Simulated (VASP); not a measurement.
# AlZn2SbH12O12 (P1) in VASP: further runs

The runs below take AlZn2SbH12O12 through single point, with PBEsol.

Program: VASP 6.6.1. These are calculated values, not measurements. Logs are shortened: lines on timing, memory, paths and dates and some standing lists are left out, and cuts for length are marked.

**1. The cell of the first run**

The typed cell holds 28 atoms: a = 5.283 Å, b = 5.283 Å, c = 9.590 Å, α = 90.00°, β = 90.00°, γ = 120.00°.

**2. Single point, PBEsol**

INCAR reads:

```
SYSTEM = AlZn2SbH12O12
PREC = Accurate
ENCUT = 520
EDIFF = 1E-7
ISMEAR = -1
SIGMA = 0.05
LREAL = Auto
LASPH = .True.
NELM = 80
ALGO = Normal
ISIF = 2
LWAVE = .False.
LCHARG = .True.
GGA = PS
LELF = .True.
LVHAR = .True.
NBANDS = 78
```

KPOINTS reads:

```
regular mesh
0
Gamma
  2 2 1
  0 0 0
```

POSCAR reads:

```
AlZn2SbH12O12
1.0
    5.2833400000      0.0000000000      0.0000000000
   -2.6416700000      4.5755070000      0.0000000000
    0.0000000000      0.0000000000      9.5897420000
Al Zn Sb H O
1 2 1 12 12
Direct
    0.0160682168     -0.0070811825     -0.0006152407
    0.6815079796      0.3325314550      0.9874405380
    0.3094460234      0.6419835004      0.0126385048
    0.0128457679      0.0331110847      0.5037466076
    0.5576360652      0.8935184669      0.6041559825
    0.4959939234      0.1794336671      0.4127848278
    0.3563115435      0.4307937896      0.6423113364
    0.6949039036      0.6484964398      0.3604267977
    0.2086081441      0.7230455554      0.5917051783
    0.9450709006      0.3306737374      0.3445035330
    0.7039283131      0.7341918611      0.7968618968
    0.3684029385      0.2429894654      0.1998281080
    0.1331609696      0.3503218332      0.7860169752
    1.0339513747      0.7071347503      0.1993901400
    0.2281648388      0.8990041978      0.7842338198
    0.7251863831      0.0149928740      0.1966163428
    0.6872576933      0.7028947830      0.9010044274
    0.3782096192      0.3140854117      0.0965406577
    0.0539049244      0.3610965954      0.8899613775
    1.0206210198      0.7002721228      0.0893350415
    0.2918739572      0.9800881083      0.8791060281
    0.7230539678     -0.0385968156      0.0954457377
    0.6617880639      0.8075389241      0.6153137384
    0.3689284387      0.2584631605      0.3802083518
    0.1496187484      0.3612058729      0.6239166810
    0.9091096769      0.6872680995      0.3686230558
    0.2275512593      0.8953543290      0.6335311211
    0.7824434952      0.1218225652      0.3549730535
```

Potentials or basis: VASP PAW PBE potentials, release 64 (Al, Zn, Sb, H, O).

Started as:

```sh
cat potpaw_PBE.64/Al/POTCAR potpaw_PBE.64/Zn/POTCAR potpaw_PBE.64/Sb/POTCAR potpaw_PBE.64/H/POTCAR potpaw_PBE.64/O/POTCAR > POTCAR
mpirun -np 1 vasp_std > vasp.out
```

OUTCAR:

```text
SYSTEM = AlZn2SbH12O12
   PREC = Accurate
   ENCUT = 520
   EDIFF = 1E-7
   ISMEAR = -1
   LREAL = Auto
   LASPH = .True.
   NELM = 80
   ISIF = 2
   GGA = PS

 ion  position               nearest neighbor table
   1  0.016  0.993  0.999-  22 1.74  20 1.78  21 1.89  17 1.90  18 2.04  19 2.13   3 2.95   3 2.98
                             2 3.02   2 3.05   2 3.09
   2  0.682  0.333  0.987-  18 1.88  17 2.11  20 2.11  19 2.11  21 2.23  22 2.32   3 2.88   1 3.02
                             1 3.05   1 3.09
   3  0.309  0.642  0.013-  19 1.85  20 1.85  18 2.10  22 2.14  17 2.14  21 2.24   2 2.88   1 2.95
                             1 2.98
   4  0.013  0.033  0.504-  25 1.90  23 1.95  24 2.03  27 2.05  28 2.08  26 2.08   8 2.33
   5  0.558  0.894  0.604-  23 0.88
   6  0.496  0.179  0.413-  24 1.00
   7  0.356  0.431  0.642-  25 0.98
   8  0.695  0.648  0.360-  26 1.05   4 2.33
   9  0.209  0.723  0.592-  27 0.95
  10  0.945  0.331  0.345-  28 1.01
  11  0.704  0.734  0.797-  17 1.01
  12  0.368  0.243  0.200-  18 1.05
  13  0.133  0.350  0.786-  19 1.09
  14  0.034  0.707  0.199-  20 1.06
  15  0.228  0.899  0.784-  21 0.99
  16  0.725  0.015  0.197-  22 1.01
  17  0.687  0.703  0.901-  11 1.01   1 1.90   2 2.11   3 2.14
  18  0.378  0.314  0.097-  12 1.05   2 1.88   1 2.04   3 2.10
  19  0.054  0.361  0.890-  13 1.09   3 1.85   2 2.11   1 2.13
  20  0.021  0.700  0.089-  14 1.06   1 1.78   3 1.85   2 2.11
  21  0.292  0.980  0.879-  15 0.99   1 1.89   2 2.23   3 2.24
  22  0.723  0.961  0.095-  16 1.01   1 1.74   3 2.14   2 2.32
  23  0.662  0.808  0.615-   5 0.88   4 1.95
  24  0.369  0.258  0.380-   6 1.00   4 2.03
  25  0.150  0.361  0.624-   7 0.98   4 1.90
  26  0.909  0.687  0.369-   8 1.05   4 2.08
  27  0.228  0.895  0.634-   9 0.95   4 2.05
  28  0.782  0.122  0.355-  10 1.01   4 2.08

  LATTYP: Found a hexagonal cell.
 ALAT       =     5.2833400000
 C/A-ratio  =     1.8150908327

  Lattice vectors:

 A1 = (   5.2833400000,   0.0000000000,   0.0000000000)
 A2 = (  -2.6416700000,   4.5755070000,   0.0000000000)
 A3 = (   0.0000000000,   0.0000000000,   9.5897420000)

Analysis of symmetry for initial positions (statically):
=====================================================================
 Subroutine PRICEL returns:
 Original cell was already a primitive cell.

 Routine SETGRP: Setting up the symmetry group for a
 hexagonal supercell.

 Subroutine GETGRP returns: Found  1 space group operations
 (whereof  1 operations were pure point group operations)
 out of a pool of 24 trial point group operations.

The static configuration has the point symmetry C_1 .

[... 149 lines left out ...]
   ISIF   =      2    stress and relaxation
   ISYM   =      2    0-nonsym 1-usesym 2-fastsym
   POTIM  = 0.5000    time-step for ionic-motion
   TEBEG  =    0.0;   TEEND  =   0.0 temperature during run
   PSTRESS=    0.0 pullay stress
   NELECT =     116.0000    total number of electrons
   NUPDOWN=      -1.0000    fix difference up-down
   EMIN   =  10.00;   EMAX   =-10.00  energy-range for DOS
   EFERMI =   0.00;   METHOD = LEGACY
   ISMEAR =    -1;   SIGMA  =   0.05  broadening in eV -4-tet -1-fermi 0-gaus
   EFERMI_NEDOS =   21; number of points for ismear=-14 and -15
   IALGO  =     38    algorithm
   IMIX   =      4    mixing-type and parameters
     AMIX     =   0.40;   BMIX     =  1.00
     AMIX_MAG =   1.60;   BMIX_MAG =  1.00
  volume/ion in A,a.u.               =       8.28        55.87
  Fermi-wavevector in a.u.,A,eV,Ry     =   1.299698  2.456074 22.983179  1.689216
  Thomas-Fermi vector in A             =   2.430945
   LORBIT       =      0    0 simple, 1 ext, 2 COOP (PROOUT), +10 PAW based schemes
   GGA     = PS    functional components
   LHFCALC =     F    Hartree Fock is set to
   AEXX    =    0.0000 exact exchange contribution
   IVDW    =     0    specifies the selected vdW correction
   LEPSILON=     F    determine dielectric tensor
   LRPA    =     F    only Hartree local field effects (RPA)
 non-spin polarized calculation
  energy-cutoff  :      520.00
  volume of cell :      231.82
 maximum number of plane-waves:      6263
 NGX is ok and might be reduce to    40
   NGX = 19   NGY = 19   NGZ = 35

 number of electron     116.0000006 magnetization

 Free energy of the ion-electron system (eV)
  ---------------------------------------------------
  ext. energy  EPLUGINS =         0.00000000
  ---------------------------------------------------
  free energy    TOTEN  =      -147.50544246 eV

  energy without entropy =     -147.50544195  energy(sigma->0) =     -147.50544221

 E-fermi :   2.6998     XC(G=0):  -9.8939

 val. band max:        1.9324729900   @ k =   0.0000   0.0000   0.0000
 cond. band min:       3.4120846836   @ k =   0.0000   0.0000   0.0000
 fundamental gap:      1.4796116936
 Fermi energy:         2.6997565129

 k-point     1 :       0.0000    0.0000    0.0000
  band No.  band energies     occupation
      1     -19.9888      2.00000
      2     -18.5630      2.00000
      3     -18.4911      2.00000
      4     -17.9400      2.00000
      5     -17.5943      2.00000
      6     -17.2694      2.00000
[... 281 lines left out ...]
     69      10.3942      0.00000
     70      10.5711      0.00000
 [bands above 70 left out]

------------------------ aborting loop because EDIFF is reached ----------------------------------------

  FORCE on cell =-STRESS in cart. coord.  units (eV):
  Direction    XX          YY          ZZ          XY          YZ          ZX
  --------------------------------------------------------------------------------------
  -------------------------------------------------------------------------------------
  Total       14.3244456     12.8256709      4.3867204     -3.3492356      5.3795423     -3.8174896
  in kB       98.9996587     88.6412698     30.3176703    -23.1473659     37.1792993    -26.3835806
  external PRESSURE =      72.6528663 kB  Pullay stress =       0.0000000 kB

 VOLUME and BASIS-vectors are now :
 -----------------------------------------------------------------------------
  energy-cutoff  :      520.00
  volume of cell :      231.82
      direct lattice vectors                 reciprocal lattice vectors
     5.283340000  0.000000000  0.000000000     0.189274209  0.109277507  0.000000000
    -2.641670000  4.575507000  0.000000000     0.000000000  0.218555015  0.000000000
     0.000000000  0.000000000  9.589742000     0.000000000  0.000000000  0.104278092

 POSITION                                       TOTAL-FORCE (eV/Angst)
 -----------------------------------------------------------------------------------
     -2.53807      4.54311      9.58384         0.901093      1.316787     -2.498421
      2.72220      1.52150      9.46930         0.786289     -0.466636     -1.694176
     -0.06100      2.93740      0.12120         2.807062      1.800915     -0.267690
     -0.01960      0.15150      4.83080         1.949588     -2.381799     -2.550433
      0.58580      4.08830      5.79370        -6.594344      3.341409     -0.321554
      2.14650      0.82100      3.95850         0.212787      0.457380     -0.654318
[... 20 lines left out ...]
     -1.16300      4.09670      6.07540        -1.281685      1.673618     -1.786368
      3.81210      0.55740      3.40410         1.134992      1.072587      1.737500
 -----------------------------------------------------------------------------------
    total drift:                               -0.009056     -0.005702     -0.008507

  FREE ENERGIE OF THE ION-ELECTRON SYSTEM (eV)
  ---------------------------------------------------
  free  energy   TOTEN  =      -147.5054424647 eV

  energy  without entropy=     -147.5054419457  energy(sigma->0) =     -147.50544221
```

Run time: 2.9 min. Hardware: 1 thread of Intel Xeon (Emerald Rapids), shared host; peak memory 0.37 GiB.

Results:

- Free energy: -147.5054 eV
- Pressure: 7.3 GPa
- Largest force: 7.448 eV/Å
- Band gap on the k mesh: 1.48 eV

Forces on the atoms (eV/Å):
```
Al   0.901  1.317 -2.498
Zn   0.786 -0.467 -1.694
Zn   2.807  1.801 -0.268
Sb   1.950 -2.382 -2.550
H   -6.594  3.341 -0.322
H    0.213  0.457 -0.654
H    0.635  0.620 -0.450
H    2.282 -0.727 -0.306
H    0.102 -2.060 -0.420
H   -1.175 -0.437 -0.289
H   -0.121 -0.227  1.105
H   -0.448  1.031 -1.463
H   -2.066 -0.057  2.654
H   -0.932 -0.032 -1.790
H    0.216  0.349  0.098
H    0.410 -0.149 -0.627
O    0.684 -0.145 -2.480
O   -1.435 -1.960  2.664
O    0.509 -2.844 -2.343
O    0.410 -0.884  4.655
O   -0.038  0.983  1.679
O   -2.485  1.558  2.268
O    6.741 -3.114  0.582
O   -0.676 -0.459  0.804
O   -0.675  0.937  0.801
O   -1.853  0.806  0.892
O   -1.282  1.674 -1.786
O    1.135  1.073  1.738
```

Levels at points of the mesh, in eV from the valence-band top:
| k point | band 55 | band 56 | band 57 | band 58 | band 59 | band 60 | band 61 | band 62 |
| --- | --- | --- | --- | --- | --- | --- | --- | --- |
| (0.00, 0.00, 0.00) | -0.99 | -0.95 | -0.11 | 0.00 | 1.48 | 3.76 | 4.69 | 5.08 |
| (0.50, 0.00, 0.00) | -1.12 | -0.62 | -0.19 | 0.00 | 2.84 | 4.97 | 5.57 | 5.92 |
| (0.00, 0.50, 0.00) | -0.92 | -0.80 | -0.44 | -0.03 | 2.80 | 4.69 | 5.59 | 5.99 |
| (0.50, 0.50, 0.00) | -1.11 | -0.75 | -0.37 | -0.05 | 2.67 | 4.51 | 5.50 | 6.08 |

Caveat: the k points lie up to 0.69 Å⁻¹ apart; the PAW data sets were made with another functional, which shifts forces and pressure a little; spin-orbit coupling is left out, which moves the levels of the heavy elements.

**3. Single point, PBEsol**

This run uses another cell than the first one, of 8.87 Å³/atom.

INCAR reads:

```
  ALGO = Normal
  EDIFF = 1E-6
  ENCUT = 520
  GGA = PS
  ISIF = 2
  ISMEAR = -1
  LASPH = T
  LCHARG = F
  LREAL = Auto
  LWAVE = F
  NBANDS = 78
  NELM = 60
  PREC = Accurate
  SIGMA = 0.05
```

KPOINTS reads:

```
k-points
0
Gamma
  2 2 1
```

POSCAR reads:

```
AlZn2SbH12O12
1.0
    5.4065440000      0.0000000000      0.0000000000
   -2.7032720000      4.6822050000      0.0000000000
    0.0000000000      0.0000000000      9.8133690000
Al Zn Sb H O
1 2 1 12 12
Direct
   -0.0082177348     -0.0263123891      0.0008661653
    0.6724036797      0.3285204300      0.9864298387
    0.3098116400      0.6397840334      0.0063382922
    0.0127202966      0.0191149256      0.5037108051
    0.5615199900      0.8778556257      0.6352660335
    0.4748169884      0.1537096304      0.3603043970
    0.3626678336      0.4186702633      0.6398108539
    0.7016609852      0.5189862469      0.3880318777
    0.1617075503      0.7164573102      0.6218455660
    0.9019871914      0.3051980851      0.3496862291
    0.6402705020      0.7272855417      0.8171098019
    0.3052485857      0.2065052684      0.1760455558
    0.0018768779      0.2948824325      0.7837369613
    0.9301426188      0.6996917051      0.1945305430
    0.2404541792      0.9804141425      0.7967702020
    0.7509417689      0.0267822532      0.2011847307
    0.6883140414      0.7058853681      0.9116237247
    0.3667805326      0.3210239620      0.0970308973
    0.0329051739      0.3824266558      0.8896740763
    0.9966967338      0.6847201265      0.0969697563
    0.3102914839      0.9811830110      0.8839268145
    0.7124589314     -0.0047199984      0.1019833250
    0.6668906038      0.7925112207      0.6075487429
    0.3472175353      0.2407626321      0.3803790523
    0.1482147444      0.3570967098      0.6194304932
    0.9109514803      0.6996703476      0.3657459533
    0.2426275147      0.9209122625      0.6198584808
    0.7999176247      0.1160777881      0.3731847850
```

Potentials or basis: VASP PAW PBE potentials, release 64 (Al, Zn, Sb, H, O).

Started as:

```sh
cat potpaw_PBE.64/Al/POTCAR potpaw_PBE.64/Zn/POTCAR potpaw_PBE.64/Sb/POTCAR potpaw_PBE.64/H/POTCAR potpaw_PBE.64/O/POTCAR > POTCAR
mpirun -np 1 vasp_std > vasp.out
```

Run time: 3.6 min. Hardware: 1 thread of Intel Xeon (Emerald Rapids), shared host; peak memory 0.39 GiB.

It converged, with:

- Free energy: -148.0472 eV
- Pressure: 2.3 GPa
- Largest force: 5.446 eV/Å
- Band gap on the k mesh: 2.81 eV (least direct gap 2.96 eV)

Forces in eV/Å, atoms in the order of the input:
```
Al   1.018  1.516 -0.223
Zn   0.366 -0.512 -0.321
Zn   1.151  1.536  1.188
Sb   0.977 -0.761 -2.585
H   -2.504  1.516  0.120
H   -1.301 -0.133  0.877
H   -2.175 -0.098 -0.716
H    0.811  2.254 -0.378
H    0.283 -1.446 -0.133
H    0.315  4.185 -0.724
H    0.563 -0.031 -0.100
H    0.102 -0.336  2.580
H    0.232  1.954  2.568
H    1.060 -0.376 -0.285
H   -0.324 -0.193 -3.054
H   -0.277 -0.082  0.314
O   -0.658 -0.483 -2.078
O   -1.415 -0.357 -2.214
O   -0.675 -4.322 -3.243
O   -0.438  0.602  1.376
O   -0.219  0.800  4.030
O    0.078  0.595 -0.108
O    2.320 -1.883  0.505
O    1.734  0.035 -0.592
O    1.273  0.681  1.234
O   -1.207 -2.285  1.061
O    0.231  0.562  0.481
O   -1.325 -2.938  0.419
```

Stress tensor (GPa, compression positive):
```
-0.90 -1.99  1.87
-1.99  4.54 -0.73
 1.87 -0.73  3.25
```

Levels at points of the mesh, in eV from the valence-band top:
| k point | band 55 | band 56 | band 57 | band 58 | band 59 | band 60 | band 61 | band 62 |
| --- | --- | --- | --- | --- | --- | --- | --- | --- |
| (0.00, 0.00, 0.00) | -0.59 | -0.47 | -0.35 | -0.15 | 2.81 | 4.57 | 5.43 | 6.56 |
| (0.50, 0.00, 0.00) | -0.73 | -0.40 | -0.39 | -0.03 | 4.75 | 6.00 | 6.09 | 6.69 |
| (0.00, 0.50, 0.00) | -0.82 | -0.60 | -0.35 | -0.15 | 4.58 | 5.69 | 6.28 | 6.71 |
| (0.50, 0.50, 0.00) | -0.78 | -0.65 | -0.49 | 0.00 | 4.53 | 5.76 | 6.31 | 6.61 |

Caveat: the k points lie up to 0.67 Å⁻¹ apart; the PAW data sets were made with another functional, which shifts forces and pressure a little; spin-orbit coupling is left out, which moves the levels of the heavy elements. A k mesh can miss the band edges.

(Part 1 of 2 ends here.)
